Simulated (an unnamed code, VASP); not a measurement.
# Cross-check of PbC2 between VASP and the unnamed code, part 2 of 3

Wanted: the spread between two codes on one cell, functional and k mesh. The cell is invented: As first built, before any earlier steps moved the atoms: it takes the CaC2 structure with some of its atoms replaced by other elements, volume scaled by an estimate. It may not be a known or stable phase. The cell comes out of the VASP series on this material, whose earlier steps may have relaxed, scaled or displaced it; both programs get it as it stands.

VASP 6.6.1 and the unnamed code.

So far. Step 3 (VASP: band structure, LDA): The PAW data sets were made with PBE, though LDA sets exist; this is a small mismatch. At this level the cell is under a tension of 4.9 GPa, so at these settings it is away from equilibrium.

**5. Further runs**

The difference is large enough to ask for its cause, so further runs change the set-up of one program at a time, as the table lists.

```
                                                           run  r.m.s. force difference (meV/Å)
                                                      as above                               74
cores kept as stored, as VASP does, whose cores stay as stored                               48
                      unnamed's larger PAW set (cutoff 800 eV)                               77
                   norm-conserving potentials (cutoff 1116 eV)                              9.8
```

Wall times of the further runs, in the table's order: the unnamed code 0.88 s, the unnamed code 2.7 s and the unnamed code 2.3 s, on 2 threads of Arm Neoverse V2, shared host.

**6. VASP: band structure, PBEsol**

The same path points are solved in both programs, so levels can be compared one by one.

Contents of INCAR:

```
SYSTEM = PbC2
PREC = Accurate
ENCUT = 520
EDIFF = 1E-06
NELM = 100
ISMEAR = 0
SIGMA = 0.02
LREAL = .FALSE.
ALGO = Normal
GGA = PS
LORBIT = 11
LWAVE = .FALSE.
LCHARG = .FALSE.
KPAR = 4
```

Contents of POSCAR:

```
PbC2
1.0
   -2.0641848795      2.0641848795      3.3773085415
    2.0641848795     -2.0641848795      3.3773085415
    2.0641848795      2.0641848795     -3.3773085415
Pb C
1 2
Direct
    0.0000000000      0.0000000000      0.0000000000
    0.5940435273      0.5940435273      0.0000000000
    0.4059564727      0.4059564727      0.0000000000
```

Contents of KPOINTS:

```
Automatic mesh
0
Gamma
5 5 5
0 0 0
```

Contents of KPOINTS_OPT:

```
Line mode
16
Line-mode
Reciprocal
  0.00000000   0.00000000   0.00000000 GAMMA
  0.00000000   0.00000000   0.50000000 X

  0.00000000   0.00000000   0.50000000 X
 -0.18677800   0.18677800   0.50000000 Y

 -0.18677800   0.18677800   0.50000000 Y
 -0.34338900   0.34338900   0.34338900 S

 -0.34338900   0.34338900   0.34338900 S
  0.00000000   0.00000000   0.00000000 GAMMA

  0.00000000   0.00000000   0.00000000 GAMMA
  0.50000000   0.50000000  -0.50000000 Z

  0.50000000   0.50000000  -0.50000000 Z
  0.34338900   0.65661100  -0.34338900 S1

  0.34338900   0.65661100  -0.34338900 S1
  0.00000000   0.50000000   0.00000000 N

  0.00000000   0.50000000   0.00000000 N
  0.25000000   0.25000000   0.25000000 P

  0.25000000   0.25000000   0.25000000 P
  0.50000000   0.50000000  -0.18677800 Y1

  0.50000000   0.50000000  -0.18677800 Y1
  0.50000000   0.50000000  -0.50000000 Z

  0.00000000   0.00000000   0.50000000 X
  0.25000000   0.25000000   0.25000000 P
```

PAW data sets: Pb_d and C (PBE family, release 64).

On the command line:

```console
mpirun -np 4 vasp_std
```

Numbers of over 12 decimals in the logs are rounded to 6 here.

The program printed:

```text
[banner, memory and clock lines left out]
running    4 mpi-ranks, on    1 nodes
[...]
[... a notice as in an earlier step ...]

 LDA part: xc-table for (Slater+PW92), standard interpolation
 POSCAR, INCAR and KPOINTS ok, starting setup
[...]
entering main loop
       N       E                     dE             d eps       ncg     rms          rms(c)
DAV:   1     0.172866935042E+03    0.17287E+03   -0.10925E+04   540   0.151E+03
DAV:   2    -0.675038128334E+01   -0.17962E+03   -0.17499E+03   617   0.372E+02
DAV:   3    -0.219685092272E+02   -0.15218E+02   -0.15188E+02   701   0.108E+02
DAV:   4    -0.223633304569E+02   -0.39482E+00   -0.39464E+00   709   0.215E+01
[...]
DAV:  12    -0.192895403471E+02    0.73413E-05   -0.20126E-04   673   0.111E-01    0.747E-03
DAV:  13    -0.192895405298E+02   -0.18269E-06   -0.23735E-05   708   0.301E-02    0.229E-03
DAV:  14    -0.192895404141E+02    0.11563E-06   -0.20132E-06   426   0.119E-02
   1 F= -.19289540E+02 E0= -.19289540E+02  d E =-.105958E-15
 Start KPOINTS_OPT (optional k-point list driver)
k-point batch [1-18\176]
       N       E                     dE             ncg
DAV:   1     0.733407325708E+03   -0.76159E+04      540
DAV:   2    -0.239426047576E+04   -0.31277E+04      631
DAV:   3    -0.263329886571E+04   -0.23904E+03      659
DAV:   4    -0.263939091456E+04   -0.60920E+01      701
DAV:   5    -0.263956767670E+04   -0.17676E+00      752
DAV:   6    -0.263957022989E+04   -0.25532E-02      724
DAV:   7    -0.263957025966E+04   -0.29774E-04      737
DAV:   8    -0.263957025993E+04   -0.26454E-06      522
[...]
k-point batch [163-176\176]
       N       E                     dE             ncg
DAV:   1     0.328493488601E+04   -0.10755E+05      420
DAV:   2     0.941126343222E+03   -0.23438E+04      504
DAV:   3     0.774210149925E+03   -0.16692E+03      483
DAV:   4     0.769417981068E+03   -0.47922E+01      542
DAV:   5     0.769242900861E+03   -0.17508E+00      572
DAV:   6     0.769236891877E+03   -0.60090E-02      568
DAV:   7     0.769236767275E+03   -0.12460E-03      566
DAV:   8     0.769236766421E+03   -0.85373E-06      449
```

OUTCAR, selected parts (step 6):

```text
  Total       -0.9612250     -0.9612250     -0.8747539      0.0000000      0.0000000      0.0000000
  in kB      -26.7551699    -26.7551699    -24.3482962      0.0000000      0.0000000      0.0000000
  external PRESSURE =     -25.9528787 kB  Pullay stress =       0.0000000 kB

 POSITION                                       TOTAL-FORCE (eV/Angst)
 -----------------------------------------------------------------------------------
      0.00000      0.00000      0.00000        -0.000000     -0.000000      0.000000
      0.00000      0.00000      4.01254         0.000000      0.000000      0.134534
      0.00000      0.00000      2.74208        -0.000000     -0.000000     -0.134534
 -----------------------------------------------------------------------------------
    total drift:                               -0.000000      0.000000     -0.000000

  FREE ENERGIE OF THE ION-ELECTRON SYSTEM (eV)
  ---------------------------------------------------
  free  energy   TOTEN  =       -19.2895404141 eV

  energy  without entropy=      -19.2895404141  energy(sigma->0) =      -19.28954041

[... 2 parts as in an earlier step ...]

[... 1 further part left out ...]
[key lines of the parts left out:]
E-fermi :   3.5913
```

At this level the cell is under a tension of 2.6 GPa, so at these settings it is away from equilibrium.

**7. The unnamed code: band structure, PBEsol**

The same cell, functional, mesh and smearing now go to the unnamed code, which takes its cutoff from its data sets.

The cell comes out of the VASP series on this material, whose earlier steps may have relaxed, scaled or displaced it; both programs get it as it stands.

Contents of input.yaml:

```yaml
crystal:
  lattice:
    - [-2.0641848795, 2.0641848795, 3.3773085415]
    - [2.0641848795, -2.0641848795, 3.3773085415]
    - [2.0641848795, 2.0641848795, -3.3773085415]
  atoms:
    - { symbol: Pb, position: [0.0, 0.0, 0.0] }
    - { symbol: C, position: [0.5940435273, 0.5940435273, 0.0] }
    - { symbol: C, position: [0.4059564727, 0.4059564727, 0.0] }
hamiltonian:
  xc: pbesol
  pseudopotentials: { kind: paw }
kpoints:
  mp_grid: { grid: [5, 5, 5] }
  band_path:
    path:
      - [0.0, 0.0, 0.0]
      - [0.0, 0.0, 0.2]
      - [0.0, 0.0, 0.4]
      - [-0.0249, 0.0249, 0.5]
      - [-0.09961, 0.09961, 0.5]
      - [-0.17433, 0.17433, 0.5]
      - [-0.22854, 0.22854, 0.45824]
      - [-0.29119, 0.29119, 0.39559]
      - [-0.34339, 0.34339, 0.34339]
      - [-0.20603, 0.20603, 0.20603]
      - [-0.13736, 0.13736, 0.13736]
      - [-0.06868, 0.06868, 0.06868]
      - [0.06667, 0.06667, -0.06667]
      - [0.26667, 0.26667, -0.26667]
      - [0.46667, 0.46667, -0.46667]
      - [0.45824, 0.54176, -0.45824]
      - [0.39559, 0.60441, -0.39559]
      - [0.34339, 0.65661, -0.34339]
      - [0.20603, 0.59397, -0.20603]
      - [0.06868, 0.53132, -0.06868]
      - [0.0, 0.5, 0.0]
      - [0.03333, 0.46667, 0.03333]
      - [0.13333, 0.36667, 0.13333]
      - [0.23333, 0.26667, 0.23333]
      - [0.31667, 0.31667, 0.13353]
      - [0.41667, 0.41667, -0.04119]
      - [0.5, 0.5, -0.18678]
      - [0.5, 0.5, -0.31207]
      - [0.5, 0.5, -0.43736]
      - [0.03333, 0.03333, 0.46667]
      - [0.13333, 0.13333, 0.36667]
      - [0.25, 0.25, 0.25]
    npoints: 1
scf:
  occupations: { method: gaussian, width: 0.02 }
  n_extra_bands: 7
output:
  forces: true
  stress: true
  eigenvalues: true
```

On the command line:

```console
dft run input.yaml --threads 2 --pin off --max-ram 4608MiB --backend cpu --events-out ev --progress --plain --runs-dir out
```

The program printed:

```text
[...]
Crystal: 3 atoms, lattice volume = 57.561 Å³
Basis set: ecut = 420 eV, 1159 PW (Γ), exchange–correlation on 60×60×60 points (8 copies of the dense FFT grid, shifted against one another)
Bands: 18, of which v1, the nominal top of the filled ones, is band 11 counted from 1 (10 counted from 0)
Symmetry: 16 space group operations
[...]
k-points: 18 of 125
[...]
k-point 0: bands = [... 7 lower, 2.5518, 3.8212, 3.8212, 6.1316, 10.0042, 10.0584, 10.0584, 11.6371, ... 3 higher]
  k-point 1: bands = [... 7 lower, 2.2120, 3.4687, 4.4209, 6.0107, 9.2461, 9.2784, 9.2927, 10.9542, ... 3 higher]
  k-point 2: bands = [... 7 lower, 1.6586, 2.3630, 2.8919, 5.7266, 8.4692, 10.3705, 10.5616, 10.9221, ... 3 higher]
  k-point 17: bands = [... 7 lower, 0.2845, 3.2797, 3.5722, 5.4715, 10.2881, 10.3552, 11.1801, 11.8433, ... 3 higher]
[key lines of the parts left out:]
SCF converged after 6 iterations
Free energy (F): -12244.337592 eV
Fermi energy:    7.173837 eV
P = ⅓ Tr σ = -2.7609 GPa (-27.609 kbar)
```

Elapsed: 1 s, on 2 threads of Arm Neoverse V2, shared host; peak memory 0.3 GiB; 1.8 s of CPU time.

**8. Differences**

What differs besides the data sets and the points named for the pairs above, as far as they apply: VASP leaves aspherical gradient terms in its spheres out (LASPH is not set), the unnamed code keeps them. Total energies have different zeros and are not compared.

The two programs side by side:

```
                     quantity  unnamed  VASP  difference
               pressure (GPa)   -2.76  -2.60       -0.17
gap over the path points (eV)   1.722  1.715      +0.007
```

Forces (eV/Å; atoms numbered as in POSCAR):

| atom | unnamed code x, y, z | VASP x, y, z |
| --- | --- | --- |
| Pb1 | 0.000, 0.000, 0.000 | 0.000, 0.000, 0.000 |
| C2 | 0.000, 0.000, -0.036 | 0.000, 0.000, 0.135 |
| C3 | 0.000, 0.000, 0.036 | 0.000, 0.000, -0.135 |

Levels at points of the path, from each program's valence-band top (eV; 4 filled, then empty):

```
k (reciprocal lattice)                            unnamed                               VASP
     0.000 0.000 0.000  -3.71 -2.44 -2.44 -0.13 3.75 3.80  -3.70 -2.46 -2.46 -0.12 3.74 3.79
     0.000 0.000 0.200  -4.04 -2.79 -1.84 -0.25 2.99 3.02  -4.04 -2.81 -1.85 -0.24 2.98 3.01
     0.000 0.000 0.400  -4.60 -3.89 -3.37 -0.53 2.21 4.11  -4.59 -3.91 -3.38 -0.52 2.20 4.10
    -0.025 0.025 0.500  -4.70 -4.64 -3.43 -0.47 2.11 4.67  -4.70 -4.66 -3.45 -0.45 2.10 4.66
    -0.100 0.100 0.500  -4.87 -4.53 -2.96 -0.46 2.25 4.11  -4.86 -4.55 -2.98 -0.45 2.24 4.10
    -0.174 0.174 0.500  -5.17 -4.30 -2.21 -0.52 2.57 3.36  -5.17 -4.32 -2.22 -0.51 2.56 3.35
    -0.229 0.229 0.458  -5.41 -3.97 -1.72 -0.71 2.90 3.07  -5.41 -3.99 -1.73 -0.70 2.89 3.06
    -0.291 0.291 0.396  -5.59 -3.21 -1.64 -1.01 3.15 3.22  -5.59 -3.23 -1.67 -0.99 3.15 3.21
    -0.343 0.343 0.343  -5.64 -2.67 -2.06 -1.00 3.30 3.33  -5.64 -2.69 -2.08 -0.99 3.29 3.32
    -0.206 0.206 0.206  -4.55 -2.10 -1.77 -0.32 2.29 2.34  -4.55 -2.12 -1.77 -0.33 2.29 2.33
```

The forces differ by 80 meV/Å r.m.s., which is 126.6 % of the r.m.s. force of 0.06 eV/Å (both taken over all components). Among the levels compared (up to four filled and three empty ones at each point), filled levels agree within 23 meV and empty ones within 18 meV. The unnamed code's pressure holds a Pulay correction of 0.19 GPa; VASP's holds none.

**9. Further runs**

The difference is large enough to ask for its cause, so further runs change the set-up of one program at a time, as the table lists.

```csv
run,r.m.s. force difference (meV/Å)
as above,80
"cores kept as stored, as VASP does, whose cores stay as stored",72
The unnamed code's larger PAW set (cutoff 800 eV),85
norm-conserving potentials (cutoff 1116 eV),2.1
```

Wall times of the further runs, in the table's order: the unnamed code 0.98 s, the unnamed code 2.7 s and the unnamed code 2.7 s, on 2 threads of Arm Neoverse V2, shared host.

**10. The unnamed code: band structure, r2SCAN, spin-orbit coupling**

The same path points are solved in both programs, so levels can be compared one by one.

The cell comes out of the VASP series on this material, whose earlier steps may have relaxed, scaled or displaced it; both programs get it as it stands.

input.yaml, as its differences from that of step 7:

```diff
@@ -10,6 +10,9 @@
 hamiltonian:
-  xc: pbesol
-  pseudopotentials: { kind: paw }
+  xc: r2scan
+  pseudopotentials: { kind: paw_fr }
+magnetization:
+  noncollinear: true
+  spin_orbit: true
 kpoints:
-  mp_grid: { grid: [5, 5, 5] }
+  mp_grid: { grid: [7, 7, 7] }
   band_path:
@@ -51,3 +54,3 @@
   occupations: { method: gaussian, width: 0.02 }
-  n_extra_bands: 7
+  n_extra_bands: 14
 output:
@@ -56 +59,5 @@
   eigenvalues: true
+  write_density: true
+  write_potential: true
+  elf: true
+  volumetric_format: npy
```

The program printed:

```text
[...]
non-collinear run that drives no moment, with spin-orbit: no starting moment large enough to seed its density (crystal.atoms[].spin), no starting occupations that ask for one, no magnetisation constraint and no magnetic field, so the semilocal B_xc is pinned to zero
Crystal: 3 atoms, lattice volume = 57.561 Å³
[...]
k-point 0: bands = [... 18 lower, 3.7549, 3.7549, 5.9977, 5.9977, 9.4438, 9.4438, 10.3239, 10.3239, ... 10 higher]
  k-point 1: bands = [... 18 lower, 4.1202, 4.1202, 6.0815, 6.0815, 8.8191, 8.8191, 9.8778, 9.8778, ... 10 higher]
  k-point 2: bands = [... 18 lower, 3.8769, 3.8769, 5.5302, 5.5302, 8.9820, 8.9820, 9.1225, 9.1225, ... 10 higher]
  k-point 39: bands = [... 18 lower, 3.2481, 3.2481, 5.3394, 5.3394, 10.1697, 10.1697, 11.3211, 11.3211, ... 10 higher]
[key lines of the parts left out:]
SCF converged after 8 iterations
Magnetization: |M| = 0.0000 μB,  M = (+0.0000, +0.0000, +0.0000) μB
Free energy (F): -12386.966681 eV
Fermi energy:    7.061722 eV
P = ⅓ Tr σ = -1.7394 GPa (-17.394 kbar)
```

The job ended after 26 s (2 threads; peak memory 0.75 GiB).

**11. VASP: band structure, r2SCAN, spin-orbit coupling**

The same cell, functional, mesh and smearing now go to VASP, with its own data sets and cutoff.

INCAR, as its differences from that of step 6:

```diff
@@ -9,3 +9,9 @@
 ALGO = Normal
-GGA = PS
+METAGGA = R2SCAN
+LASPH = .TRUE.
+LNONCOLLINEAR = .TRUE.
+MAGMOM = 0 0 0 0 0 0 0 0 0
+NBANDS = 34
+GGA_COMPAT = .FALSE.
+LSORBIT = .TRUE.
 LORBIT = 11
```

POSCAR is that of step 6.

Contents of KPOINTS:

```
Automatic mesh
0
Gamma
7 7 7
0 0 0
```

KPOINTS_OPT is that of step 6.

On the command line:

```console
mpirun -np 4 vasp_ncl
```

The program printed:

```text
[banner, memory and clock lines left out]
running    4 mpi-ranks, on    1 nodes
[...]
[... a notice as in an earlier step ...]

 LDA part: xc-table for (None), standard interpolation
 POSCAR, INCAR and KPOINTS ok, starting setup
[...]
entering main loop
       N       E                     dE             d eps       ncg     rms          rms(c)
DAV:   1     0.171887654237E+03    0.17189E+03   -0.10112E+04  2720   0.140E+03
DAV:   2    -0.521467723648E+02   -0.22403E+03   -0.21101E+03  2844   0.388E+02
DAV:   3    -0.793941520625E+02   -0.27247E+02   -0.26146E+02  3646   0.151E+02
DAV:   4    -0.808065125521E+02   -0.14124E+01   -0.14009E+01  3342   0.354E+01
[...]
DAV:  13    -0.729450610074E+02    0.92061E-05   -0.14032E-04  3056   0.119E-01    0.780E-03
DAV:  14    -0.729450623044E+02   -0.12971E-05   -0.61061E-06  2820   0.224E-02    0.268E-03
DAV:  15    -0.729450620989E+02    0.20556E-06   -0.30821E-07  1550   0.783E-03
   1 F= -.72945062E+02 E0= -.72945062E+02  d E =-.164592E-24  mag=     0.0000    -0.0000     0.0000
 Start KPOINTS_OPT (optional k-point list driver)
k-point batch [1-40\176]
       N       E                     dE             ncg
DAV:   1     0.341873938915E+04   -0.19730E+05     2720
DAV:   2    -0.525948804976E+04   -0.86782E+04     2848
DAV:   3    -0.629073784468E+04   -0.10312E+04     3648
DAV:   4    -0.634143461268E+04   -0.50697E+02     3120
DAV:   5    -0.634381160248E+04   -0.23770E+01     3968
DAV:   6    -0.634384763180E+04   -0.36029E-01     3304
DAV:   7    -0.634384851567E+04   -0.88387E-03     4048
DAV:   8    -0.634384852724E+04   -0.11574E-04     3202
DAV:   9    -0.634384852750E+04   -0.25432E-06     2184
[...]
k-point batch [161-176\176]
       N       E                     dE             ncg
DAV:   1     0.181162976013E+05   -0.10696E+05     1088
DAV:   2     0.146073011668E+05   -0.35090E+04     1144
DAV:   3     0.142113031266E+05   -0.39600E+03     1388
DAV:   4     0.141901109094E+05   -0.21192E+02     1208
DAV:   5     0.141891524734E+05   -0.95844E+00     1624
DAV:   6     0.141891401561E+05   -0.12317E-01     1306
DAV:   7     0.141891398454E+05   -0.31078E-03     1640
DAV:   8     0.141891398409E+05   -0.44666E-05     1280
DAV:   9     0.141891398408E+05   -0.97834E-07      840
```

Hardware: 4 MPI ranks of Intel Xeon 6975P-C (Granite Rapids), shared host.

(Continued in part 3 of 3.)

[Lines on the potential files, build, host, timing and source positions are cut from VASP's logs without a mark.]

[Logs are printed without paths, hosts, clocks, repeated set-up lines and the standing remarks that a program may print on its own settings, such as how far it seeks lower states.]

[Hosts, paths, dates, database ids (printed as entryN), source tags and the programs' standing remarks are cut or masked in the printed files.]
